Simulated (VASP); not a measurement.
# MgH2: structure and properties in VASP, part 6 of 6

Aim: relax MgH2, then compute properties on the relaxed cell. The start is a cell from a database of measured crystal structures.

VASP 6.6.1; AM05; plane waves and PAW (Mg, H).

So far, gap on the k-mesh (eV): step 2 (full relaxation (AM05)) 3.74; step 6 (density of states (AM05)) 3.62; step 7 (zone-centre phonons (AM05)) 3.74; step 8 (volume scan with AM05) 3.83; step 9 (volume scan with AM05 (run 2)) 3.80.

## (10) Volume scan with AM05 (run 3)

Input file INCAR:

```
SYSTEM = MgH2
PREC = Accurate
ENCUT = 400
EDIFF = 1E-06
NELM = 100
ISMEAR = 0
SIGMA = 0.05
LREAL = .FALSE.
ALGO = Normal
GGA = AM
NBANDS = 10
LORBIT = 11
LWAVE = .FALSE.
LCHARG = .FALSE.
KPAR = 4
ISIF = 2
```

Input file POSCAR:

```
MgH2
1.0
    4.4515325424      0.0000000000      0.0000000000
    0.0000000000      4.4515325424      0.0000000000
    0.0000000000      0.0000000000      2.9867818209
Mg H
2 4
Direct
    0.0000000000      0.0000000000      0.0000000000
    0.5000000000      0.5000000000      0.5000000000
    0.3044375503      0.3044375503      0.0000000000
    0.1955624497      0.8044375503      0.5000000000
    0.6955624497      0.6955624497      0.0000000000
    0.8044375503      0.1955624497      0.5000000000
```

Input file KPOINTS:

```
Automatic mesh
0
Gamma
5 5 7
0 0 0
```

The projector-augmented-wave data sets are Mg and H (PBE family, release 64).

The run is started by

```bash
mpirun -np 4 vasp_std
```

Output:

```text
[... set-up lines as in an earlier step ...]
 entering main loop
       N       E                     dE             d eps       ncg     rms          rms(c)
DAV:   1    -0.258786036528E+01   -0.25879E+01   -0.26161E+03   480   0.479E+02
DAV:   2    -0.176188359009E+02   -0.15031E+02   -0.14281E+02   612   0.720E+01
DAV:   3    -0.183002477605E+02   -0.68141E+00   -0.68056E+00   616   0.160E+01
DAV:   4    -0.183024333554E+02   -0.21856E-02   -0.21855E-02   608   0.975E-01
[...]
DAV:  10    -0.172359639594E+02   -0.33143E-04   -0.59845E-05   518   0.534E-02    0.976E-03
DAV:  11    -0.172359621863E+02    0.17731E-05   -0.50630E-06   556   0.107E-02    0.179E-03
DAV:  12    -0.172359621948E+02   -0.85268E-08   -0.19760E-07   294   0.319E-03
   1 F= -.17235962E+02 E0= -.17235962E+02  d E =-.953666E-16
```

Elapsed: 3.2 s, on 4 MPI ranks of Intel Xeon Platinum 8559C (Emerald Rapids), shared host; peak memory 0.52 GiB; 9.9 s of CPU time.

Parts of OUTCAR (step 10):

```text
  Total        0.3406483      0.3406483      0.5010512      0.0000000      0.0000000      0.0000000
  in kB        9.2213437      9.2213437     13.5634462      0.0000000      0.0000000      0.0000000
  external PRESSURE =      10.6687112 kB  Pullay stress =       0.0000000 kB

 POSITION                                       TOTAL-FORCE (eV/Angst)
 -----------------------------------------------------------------------------------
      0.00000      0.00000      0.00000         0.000000     -0.000000      0.000000
      2.22577      2.22577      1.49339         0.000000     -0.000000      0.000000
      1.35521      1.35521      0.00000        -0.003469     -0.003469      0.000000
      0.87055      3.58098      1.49339         0.003469     -0.003469      0.000000
      3.09632      3.09632      0.00000         0.003469      0.003469     -0.000000
      3.58098      0.87055      1.49339        -0.003469      0.003469     -0.000000
 -----------------------------------------------------------------------------------
    total drift:                               -0.000000     -0.000000      0.000000

  FREE ENERGIE OF THE ION-ELECTRON SYSTEM (eV)
  ---------------------------------------------------
  free  energy   TOTEN  =       -17.2359621948 eV

  energy  without entropy=      -17.2359621948  energy(sigma->0) =      -17.23596219

[... 1 part as in an earlier step ...]

[... 2 further parts left out ...]
[key lines of the parts left out:]
E-fermi :  -0.0799
```

The pressure falls from 2.27 to 1.07 GPa.

The run ends at a pressure of 1.07 GPa, with forces up to 0.0049 eV/Å.

## (11) Volume scan with AM05 (run 4)

INCAR is that of step 10.

POSCAR: that of step 10 with these lines changed.

```diff
@@ -2,5 +2,5 @@
 1.0
-    4.4515325424      0.0000000000      0.0000000000
-    0.0000000000      4.4515325424      0.0000000000
-    0.0000000000      0.0000000000      2.9867818209
+    4.4816113774      0.0000000000      0.0000000000
+    0.0000000000      4.4816113774      0.0000000000
+    0.0000000000      0.0000000000      3.0069633913
 Mg H
```

KPOINTS is that of step 10.

The run is started by

```bash
mpirun -np 4 vasp_std
```

Output:

```text
[... set-up lines as in an earlier step ...]
 entering main loop
       N       E                     dE             d eps       ncg     rms          rms(c)
[... 12 cycles as in an earlier step ...]
   1 F= -.17244075E+02 E0= -.17244075E+02  d E =-.419121E-16
```

Run time: 3.2 s. Hardware: 4 MPI ranks; peak memory 0.53 GiB; 10 s of CPU time.

From OUTCAR (step 11):

```text
[... 6 parts as in an earlier step ...]

[... 1 further part left out ...]
[key lines of the parts left out:]
E-fermi :  -0.1641
```

The pressure falls from 1.07 to -0.03 GPa.

The run ends at a pressure of -0.03 GPa, with forces up to 0.0012 eV/Å.

## (12) Volume scan with AM05 (run 5)

INCAR is that of step 11.

POSCAR: that of step 11 with these lines changed.

```diff
@@ -2,5 +2,5 @@
 1.0
-    4.4816113774      0.0000000000      0.0000000000
-    0.0000000000      4.4816113774      0.0000000000
-    0.0000000000      0.0000000000      3.0069633913
+    4.5112917879      0.0000000000      0.0000000000
+    0.0000000000      4.5112917879      0.0000000000
+    0.0000000000      0.0000000000      3.0268776365
 Mg H
```

KPOINTS is that of step 11.

The run is started by

```bash
mpirun -np 4 vasp_std
```

Output:

```text
[... set-up lines as in an earlier step ...]
 entering main loop
       N       E                     dE             d eps       ncg     rms          rms(c)
DAV:   1    -0.235834774271E+01   -0.23583E+01   -0.26784E+03   488   0.484E+02
DAV:   2    -0.176344614306E+02   -0.15276E+02   -0.15011E+02   588   0.722E+01
DAV:   3    -0.183016317433E+02   -0.66717E+00   -0.66660E+00   630   0.163E+01
DAV:   4    -0.183037721968E+02   -0.21405E-02   -0.21404E-02   582   0.101E+00
[...]
DAV:  10    -0.172438898597E+02   -0.36553E-04   -0.64105E-05   516   0.546E-02    0.991E-03
DAV:  11    -0.172438880882E+02    0.17715E-05   -0.54939E-06   552   0.109E-02    0.195E-03
DAV:  12    -0.172438880923E+02   -0.40961E-08   -0.24178E-07   302   0.346E-03
   1 F= -.17243888E+02 E0= -.17243888E+02  d E =-.729727E-11
```

Elapsed: 3.4 s, on 4 MPI ranks; peak memory 0.54 GiB; 10 s of CPU time.

Parts of OUTCAR (step 12):

```text
  Total       -0.3541657     -0.3541657     -0.4839095      0.0000000      0.0000000      0.0000000
  in kB       -9.2112883     -9.2112883    -12.5857179      0.0000000      0.0000000      0.0000000
  external PRESSURE =     -10.3360982 kB  Pullay stress =       0.0000000 kB

 POSITION                                       TOTAL-FORCE (eV/Angst)
 -----------------------------------------------------------------------------------
      0.00000      0.00000      0.00000         0.000000      0.000000     -0.000000
      2.25565      2.25565      1.51344         0.000000      0.000000     -0.000000
      1.37341      1.37341      0.00000         0.004734      0.004734      0.000000
      0.88224      3.62905      1.51344        -0.004734      0.004734      0.000000
      3.13789      3.13789      0.00000        -0.004734     -0.004734     -0.000000
      3.62905      0.88224      1.51344         0.004734     -0.004734     -0.000000
 -----------------------------------------------------------------------------------
    total drift:                               -0.000000     -0.000000      0.000000

  FREE ENERGIE OF THE ION-ELECTRON SYSTEM (eV)
  ---------------------------------------------------
  free  energy   TOTEN  =       -17.2438880923 eV

  energy  without entropy=      -17.2438880923  energy(sigma->0) =      -17.24388809

[... 1 part as in an earlier step ...]

[... 2 further parts left out ...]
[key lines of the parts left out:]
E-fermi :  -0.3094
```

The pressure falls from -0.03 to -1.03 GPa.

The run ends at a pressure of -1.03 GPa, with forces up to 0.0067 eV/Å.

## (13) Volume scan with AM05 (run 6)

INCAR is that of step 12.

POSCAR: that of step 12 with these lines changed.

```diff
@@ -2,5 +2,5 @@
 1.0
-    4.5112917879      0.0000000000      0.0000000000
-    0.0000000000      4.5112917879      0.0000000000
-    0.0000000000      0.0000000000      3.0268776365
+    4.5405867113      0.0000000000      0.0000000000
+    0.0000000000      4.5405867113      0.0000000000
+    0.0000000000      0.0000000000      3.0465332368
 Mg H
```

KPOINTS is that of step 12.

The run is started by

```bash
mpirun -np 4 vasp_std
```

Output:

```text
[... set-up lines as in an earlier step ...]
 entering main loop
       N       E                     dE             d eps       ncg     rms          rms(c)
DAV:   1    -0.811912901196E+00   -0.81191E+00   -0.26670E+03   488   0.485E+02
DAV:   2    -0.175454906489E+02   -0.16734E+02   -0.15822E+02   610   0.705E+01
DAV:   3    -0.182916641249E+02   -0.74617E+00   -0.74554E+00   604   0.169E+01
DAV:   4    -0.182938716541E+02   -0.22075E-02   -0.22075E-02   580   0.980E-01
[...]
DAV:  10    -0.172361343007E+02   -0.38391E-04   -0.66966E-05   516   0.554E-02    0.103E-02
DAV:  11    -0.172361323968E+02    0.19039E-05   -0.60425E-06   548   0.113E-02    0.201E-03
DAV:  12    -0.172361324027E+02   -0.59194E-08   -0.26818E-07   304   0.365E-03
   1 F= -.17236132E+02 E0= -.17236132E+02  d E =-.833284E-11
```

The job ended after 3.4 s (4 MPI ranks; peak memory 0.55 GiB).

OUTCAR, selected parts (step 13):

```text
  Total       -0.6774845     -0.6774845     -0.9414834     -0.0000000      0.0000000      0.0000000
  in kB      -17.2814457    -17.2814457    -24.0155972     -0.0000000      0.0000000      0.0000000
  external PRESSURE =     -19.5261629 kB  Pullay stress =       0.0000000 kB

 POSITION                                       TOTAL-FORCE (eV/Angst)
 -----------------------------------------------------------------------------------
      0.00000      0.00000      0.00000         0.000000      0.000000      0.000000
      2.27029      2.27029      1.52327         0.000000      0.000000      0.000000
      1.38233      1.38233      0.00000         0.008404      0.008404      0.000000
      0.88797      3.65262      1.52327        -0.008404      0.008404      0.000000
      3.15826      3.15826      0.00000        -0.008404     -0.008404      0.000000
      3.65262      0.88797      1.52327         0.008404     -0.008404      0.000000
 -----------------------------------------------------------------------------------
    total drift:                               -0.000000     -0.000000      0.000000

  FREE ENERGIE OF THE ION-ELECTRON SYSTEM (eV)
  ---------------------------------------------------
  free  energy   TOTEN  =       -17.2361324027 eV

  energy  without entropy=      -17.2361324027  energy(sigma->0) =      -17.23613240

[... 1 part as in an earlier step ...]

[... 2 further parts left out ...]
[key lines of the parts left out:]
E-fermi :  -0.3914
```

The pressure falls from -1.03 to -1.95 GPa.

The run ends at a pressure of -1.95 GPa, with forces up to 0.012 eV/Å.

## (14) Volume scan with AM05 (run 7)

A prediction first. A parabola through the 6 pressures of evenly scaled cells so far, P = -0.03 -52.6 t +95 t² GPa with t = ln(V/V₁) and V₁ the volume at scale 1, gives -2.78 GPa at t = +0.0583.

INCAR is that of step 13.

POSCAR: that of step 13 with these lines changed.

```diff
@@ -2,5 +2,5 @@
 1.0
-    4.5405867113      0.0000000000      0.0000000000
-    0.0000000000      4.5405867113      0.0000000000
-    0.0000000000      0.0000000000      3.0465332368
+    4.5695084255      0.0000000000      0.0000000000
+    0.0000000000      4.5695084255      0.0000000000
+    0.0000000000      0.0000000000      3.0659384303
 Mg H
```

KPOINTS is that of step 13.

The run is started by

```bash
mpirun -np 4 vasp_std
```

Output:

```text
[... set-up lines as in an earlier step ...]
 entering main loop
       N       E                     dE             d eps       ncg     rms          rms(c)
DAV:   1    -0.173878941401E+01   -0.17388E+01   -0.27972E+03   488   0.495E+02
DAV:   2    -0.175305829014E+02   -0.15792E+02   -0.14730E+02   582   0.711E+01
DAV:   3    -0.182759976665E+02   -0.74541E+00   -0.74485E+00   646   0.168E+01
DAV:   4    -0.182784083897E+02   -0.24107E-02   -0.24106E-02   570   0.101E+00
[...]
DAV:  10    -0.172220042762E+02   -0.40194E-04   -0.69502E-05   522   0.562E-02    0.104E-02
DAV:  11    -0.172220023837E+02    0.18925E-05   -0.61594E-06   544   0.114E-02    0.205E-03
DAV:  12    -0.172220023928E+02   -0.91158E-08   -0.28456E-07   312   0.377E-03
   1 F= -.17222002E+02 E0= -.17222002E+02  d E =-.363791E-11
```

Run time: 3.6 s. Hardware: 4 MPI ranks; peak memory 0.54 GiB; 11 s of CPU time.

OUTCAR, selected parts (step 14):

```text
  Total       -0.9838548     -0.9838548     -1.3773683      0.0000000      0.0000000      0.0000000
  in kB      -24.6229002    -24.6229002    -34.4713477      0.0000000      0.0000000      0.0000000
  external PRESSURE =     -27.9057160 kB  Pullay stress =       0.0000000 kB

 POSITION                                       TOTAL-FORCE (eV/Angst)
 -----------------------------------------------------------------------------------
      0.00000      0.00000      0.00000         0.000000      0.000000      0.000000
      2.28475      2.28475      1.53297         0.000000      0.000000      0.000000
      1.39113      1.39113      0.00000         0.011720      0.011720     -0.000000
      0.89362      3.67588      1.53297        -0.011720      0.011720      0.000000
      3.17838      3.17838      0.00000        -0.011720     -0.011720      0.000000
      3.67588      0.89362      1.53297         0.011720     -0.011720      0.000000
 -----------------------------------------------------------------------------------
    total drift:                               -0.000000     -0.000000      0.000000

  FREE ENERGIE OF THE ION-ELECTRON SYSTEM (eV)
  ---------------------------------------------------
  free  energy   TOTEN  =       -17.2220023928 eV

  energy  without entropy=      -17.2220023928  energy(sigma->0) =      -17.22200239

[... 1 part as in an earlier step ...]

[... 2 further parts left out ...]
[key lines of the parts left out:]
E-fermi :  -0.4648
```

The pressure falls from -1.95 to -2.79 GPa. The parabola predicted -2.78 GPa, +0.01 GPa off.

## (15) Comparing the runs

Times are for 4 MPI ranks of Intel Xeon Platinum 8559C (Emerald Rapids), shared host. The runs compared:

```tsv
no.	volume scale	energy above the lowest point (meV/atom)	pressure (GPa)	gap on the k-mesh (eV)	time	memory (GiB)
1	0.94	8.5	3.589	3.835	3.4 s	0.54
2	0.96	4.1	2.271	3.804	3.4 s	0.53
3	0.98	1.35	1.067	3.773	3.2 s	0.52
4	1	0	-0.02939	3.741	3.2 s	0.53
5	1.02	0.03	-1.034	3.709	3.4 s	0.54
6	1.04	1.32	-1.953	3.676	3.4 s	0.55
7	1.06	3.68	-2.791	3.643	3.6 s	0.54
```

## (16) Fit for AM05

This step: Birch-Murnaghan fit, AM05; plane waves and PAW (VASP 6.6.1).

This step runs nothing: it gathers the runs above.

This step gave:

- pressure derivative of the bulk modulus: 3.484
- r.m.s. error of the fit: 1.52e-5 eV/atom
- minimum inside the sampled range: yes
- bulk modulus: 51.67 GPa
- equilibrium volume of the fit: 10.16 Å³/atom

Table of energy above the fitted minimum by volume:

```tsv
volume (Å³/atom)	energy above the fitted minimum (eV/atom)
9.462	0.00863
9.663	0.00423
9.864	0.00148
10.066	1.3e-4
10.267	1.6e-4
10.468	0.00145
10.670	0.00381
```

The fitted volume lies +0.95 % from the relaxed one. At a finite cutoff and mesh the minimum of the energy and the zero of the stress don't quite coincide, and the relaxation stops at a threshold.

## (17) Outcome

```
relaxed volume                                               : 10.07 Å³/atom
relaxed conventional cell a, b, c                            : 4.482, 4.482, 3.007 Å
space group after relaxing, within 0.02 Å                    : P4_2/mnm (No. 136)
band gap                                                     : 3.51 eV, indirect (least direct gap of that run 4.42 eV)
gap among the points of the DOS mesh alone, an upper bound   : 3.62 eV
static dielectric constant from modes and Born charges, mean : 10.7
electronic dielectric constant, mean                         : 4.12
highest zone-centre mode                                     : 1486 cm⁻¹
bulk modulus from the fit                                    : 51.7 GPa
volume from the fit                                          : 10.2 Å³/atom
```

What this shows: With AM05, MgH2 relaxes to 10.07 Å³/atom in space group P4_2/mnm (held by the symmetry of the run), has an indirect gap of 3.51 eV and has a bulk modulus of 51.7 GPa at fixed shape and positions, an upper bound. Against the listed cell the volume lies -2.0 % (a -0.8 %, c -0.4 %). Zone-centre phonons (AM05): The principal values of the ionic part of the static dielectric tensor are 4.21, 7.74 and 7.74. Zone-centre phonons (AM05): Mean Born effective charge: Mg1 1.88, H3 -0.94 e. Zone-centre phonons (AM05): The infrared spectrum is led by the line at 889 cm⁻¹, followed by 1218 and 489. Zone-centre phonons (AM05): The highest mode in this list at Γ, 1486.3 cm⁻¹, is mostly motion of H (100 % of the kinetic energy). Semilocal functionals usually underestimate gaps. Modes at Γ alone can't show that the crystal is stable at other wave vectors, and the LO-TO splitting is not included. No search among competing phases was made, and a listed structure need not be the one stable at ambient conditions. All values are for a static lattice at zero temperature.

[Lines on the potential files, build, host, timing and source positions are cut from VASP's logs without a mark.]

[Logs are printed without paths, hosts, clocks, repeated set-up lines and the standing remarks that a program may print on its own settings, such as how far it seeks lower states.]

[Hosts, paths, dates, database ids (printed as entryN), source tags and the programs' standing remarks are cut or masked in the printed files.]

[A measured line is paired with the nearest computed mode of its activity, which favours agreement.]

[In band tables of VASP the shares of atoms and orbitals are scaled to a sum of 1 inside the atoms' spheres.]
